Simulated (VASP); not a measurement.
# TcB (P-6m2) in VASP: single point with r2SCAN

Aim: the single point of TcB with r2SCAN.

All numbers are computed with VASP 6.6.1; they aren't measurements. Logs are shortened: lines on timing, memory, paths and dates and some standing lists are left out, and cuts for length are marked.

## 1. The cell of the first run

The structure is hexagonal, space group P-6m2 (No. 187). Conventional cell: a = 2.880 Å, b = 2.880 Å, c = 2.946 Å, α = 90.00°, β = 90.00°, γ = 120.00°. Within 3.0 Å of Tc (site symmetry -6m2) lie 6 B at 2.22 Å and 8 Tc at 2.88 to 2.95 Å. B (site symmetry -6m2) has 6 Tc at 2.22 Å and 8 B at 2.88 to 2.95 Å within 3.0 Å.

## 2. Single point, r2SCAN

Contents of POSCAR:

```
TcB
1.0
    2.8803890000      0.0000000000      0.0000000000
   -1.4401945000      2.4944900468      0.0000000000
    0.0000000000      0.0000000000      2.9455520000
Tc B
1 1
Direct
    0.0000000000      0.0000000000      0.0000000000
    0.3333330000      0.6666670000      0.5000000000
```

Contents of INCAR.step1:

```
  PREC = Accurate
  ENCUT = 520
  ISMEAR = 0
  SIGMA = 0.05
  LREAL = False
  LASPH = True
  NELM = 80
  NBANDS = 15
  GGA = PE
  ALGO = Normal
  EDIFF = 1E-4
  LWAVE = True
  LCHARG = False
```

Contents of INCAR.step2:

```
  PREC = Accurate
  ENCUT = 520
  EDIFF = 1E-6
  ISMEAR = 0
  SIGMA = 0.05
  LREAL = False
  LASPH = True
  NELM = 80
  ALGO = Normal
  ISIF = 2
  LWAVE = False
  LCHARG = True
  METAGGA = R2SCAN
  LMIXTAU = True
  LELF = True
  LVHAR = True
  NBANDS = 15
  ISTART = 1
```

Contents of KPOINTS:

```
regular mesh
0
Gamma
  18 18 16
```

Potentials or basis: VASP PAW PBE potentials, release 64 (Tc_pv, B).

Started as:

```bash
> cat potpaw_PBE.64/Tc_pv/POTCAR potpaw_PBE.64/B/POTCAR > POTCAR
> cp INCAR.step1 INCAR
> mpirun -np 1 vasp_std > vasp.out
> cp INCAR.step2 INCAR
> mpirun -np 1 vasp_std > vasp.out
```

OUTCAR:

```text
PREC = Accurate
   ENCUT = 520
   EDIFF = 1E-6
   ISMEAR = 0
   LREAL = False
   LASPH = True
   NELM = 80
   ISIF = 2
   METAGGA = R2SCAN
   ISTART = 1

 ion  position               nearest neighbor table
   1  0.000  0.000  0.000-   2 2.22   2 2.22   2 2.22   2 2.22   2 2.22   2 2.22
   2  0.333  0.667  0.500-   1 2.22   1 2.22   1 2.22   1 2.22   1 2.22   1 2.22

  LATTYP: Found a hexagonal cell.
 ALAT       =     2.8803890000
 C/A-ratio  =     1.0226229860

  Lattice vectors:

 A1 = (   2.8803890000,   0.0000000000,   0.0000000000)
 A2 = (  -1.4401945000,   2.4944900468,   0.0000000000)
 A3 = (   0.0000000000,   0.0000000000,   2.9455520000)

Analysis of symmetry for initial positions (statically):
=====================================================================
 Subroutine PRICEL returns:
 Original cell was already a primitive cell.

 Routine SETGRP: Setting up the symmetry group for a
 hexagonal supercell.

 Subroutine GETGRP returns: Found 12 space group operations
 (whereof 12 operations were pure point group operations)
 out of a pool of 24 trial point group operations.

The static configuration has the point symmetry D_3h.

Analysis of symmetry for dynamics (positions and initial velocities):
=====================================================================
 Subroutine PRICEL returns:
 Original cell was already a primitive cell.

 Routine SETGRP: Setting up the symmetry group for a
 hexagonal supercell.

 Subroutine GETGRP returns: Found 12 space group operations
 (whereof 12 operations were pure point group operations)
 out of a pool of 24 trial point group operations.

The dynamic configuration has the point symmetry D_3h.

 Subroutine INISYM returns: Found 12 space group operations
 (whereof 12 operations are pure point group operations),
 and found     1 'primitive' translations

----------------------------------------------------------------------------------------

                                     Primitive cell

  volume of cell :      21.1641

  direct lattice vectors                    reciprocal lattice vectors
     2.880389000  0.000000000  0.000000000     0.347175329  0.200441770  0.000000000
    -1.440194500  2.494490047  0.000000000     0.000000000  0.400883540  0.000000000
     0.000000000  0.000000000  2.945552000     0.000000000  0.000000000  0.339494940

  length of vectors
     2.880389000  2.880389000  2.945552000     0.400883540  0.400883540  0.339494940

[... 84 lines left out ...]
   IBRION =     -1    ionic relax: 0-MD 1-quasi-New 2-CG
   NFREE  =      0    steps in history (QN), initial steepest desc. (CG)
   ISIF   =      2    stress and relaxation
   ISYM   =      2    0-nonsym 1-usesym 2-fastsym
   POTIM  = 0.5000    time-step for ionic-motion
   TEBEG  =    0.0;   TEEND  =   0.0 temperature during run
   PSTRESS=    0.0 pullay stress
   NELECT =      16.0000    total number of electrons
   NUPDOWN=      -1.0000    fix difference up-down
   EMIN   =  10.00;   EMAX   =-10.00  energy-range for DOS
   EFERMI =   0.00;   METHOD = LEGACY
   ISMEAR =     0;   SIGMA  =   0.05  broadening in eV -4-tet -1-fermi 0-gaus
   EFERMI_NEDOS =   21; number of points for ismear=-14 and -15
   IALGO  =     38    algorithm
   IMIX   =      4    mixing-type and parameters
     AMIX     =   0.40;   BMIX     =  1.00
     AMIX_MAG =   1.60;   BMIX_MAG =  1.00
  volume/ion in A,a.u.               =      10.58        71.41
  Fermi-wavevector in a.u.,A,eV,Ry     =   1.491357  2.818256 30.261340  2.224146
  Thomas-Fermi vector in A             =   2.604022
   LORBIT       =      0    0 simple, 1 ext, 2 COOP (PROOUT), +10 PAW based schemes
   METAGGA = R2SCAN    functional components
   LHFCALC =     F    Hartree Fock is set to
   AEXX    =    0.0000 exact exchange contribution
   IVDW    =     0    specifies the selected vdW correction
   LEPSILON=     F    determine dielectric tensor
   LRPA    =     F    only Hartree local field effects (RPA)
 non-spin polarized calculation
 Gauss-broadening in eV      SIGMA  =   0.05
  energy-cutoff  :      520.00
  volume of cell :       21.16
 maximum number of plane-waves:       587
 NGX is ok and might be reduce to    24
   NGX = 11   NGY = 11   NGZ = 11

 number of electron      15.9999999 magnetization

 Free energy of the ion-electron system (eV)
  ---------------------------------------------------
  ext. energy  EPLUGINS =         0.00000000
  ---------------------------------------------------
  free energy    TOTEN  =       -33.91940659 eV

  energy without entropy =      -33.91834882  energy(sigma->0) =      -33.91887771

 E-fermi :  10.3100     XC(G=0): -14.4038

 val. band max:       10.3095651778   @ k =   0.3333   0.1111   0.0625
 cond. band min:      10.3155863090   @ k =   0.2222   0.0000   0.4375
 fundamental gap:      0.0060211312
 Fermi energy:        10.3099960050

 k-point     1 :       0.0000    0.0000    0.0000
  band No.  band energies     occupation
      1     -29.4247      2.00000
      2     -29.3401      2.00000
      3     -29.3401      2.00000
      4      -0.9011      2.00000
      5       6.2711      2.00000
      6       7.8559      2.00000
      7       7.8559      2.00000
      8      11.6901      0.00000
      9      11.6901      0.00000
     10      12.9566      0.00000
     11      18.4947      0.00000
     12      18.4947      0.00000
     13      21.8734      0.00000
     14      26.6740      0.00000
[... 401 lines left out ...]
      2     -29.5450      2.00000
      3     -29.3266      2.00000
      4       2.7485      2.00000
      5       5.2938      2.00000
      6       7.2158      2.00000
      7       7.3278      2.00000
      8      10.6903      0.00000
      9      11.6850      0.00000
     10      14.0318      0.00000
     11      14.7645      0.00000
     12      19.2249      0.00000
     13      22.9202      0.00000
     14      27.3621      0.00000
     15      29.7442      0.00000

 [... further k-points ...]
[... 5 lines left out ...]
  --------------------------------------------------------------------------------------
  -------------------------------------------------------------------------------------
  Total       -0.5617588     -0.5617588     -0.8876256      0.0000000      0.0000000      0.0000000
  in kB      -42.5266225    -42.5266225    -67.1955946      0.0000000      0.0000000      0.0000000
  external PRESSURE =     -50.7496132 kB  Pullay stress =       0.0000000 kB

 VOLUME and BASIS-vectors are now :
 -----------------------------------------------------------------------------
  energy-cutoff  :      520.00
  volume of cell :       21.16
      direct lattice vectors                 reciprocal lattice vectors
     2.880389000  0.000000000  0.000000000     0.347175329  0.200441770  0.000000000
    -1.440194500  2.494490047  0.000000000     0.000000000  0.400883540  0.000000000
     0.000000000  0.000000000  2.945552000     0.000000000  0.000000000  0.339494940

 POSITION                                       TOTAL-FORCE (eV/Angst)
 -----------------------------------------------------------------------------------
      0.00000      0.00000      0.00000        -0.000000      0.000000      0.000000
     -0.00000      1.66299      1.47278         0.000000     -0.000000      0.000000
 -----------------------------------------------------------------------------------
    total drift:                                0.000050     -0.000029     -0.000000

  FREE ENERGIE OF THE ION-ELECTRON SYSTEM (eV)
  ---------------------------------------------------
  free  energy   TOTEN  =       -33.9194065906 eV

  energy  without entropy=      -33.9183488243  energy(sigma->0) =      -33.91887771
```

It took 3.7 min on 1 thread of AMD EPYC 9R45 (Zen 5), shared host; peak memory 0.2 GiB.

What came out:

```yaml
Free_energy: -33.9194 eV
Pressure: -5.1 GPa
Band_gap_on_the_k_mesh: zero (bands 8 and 9 overlap by 2.47 eV)
```

Caveat: the cell stands under tension; the PAW data sets were made with another functional, which shifts forces and pressure a little.
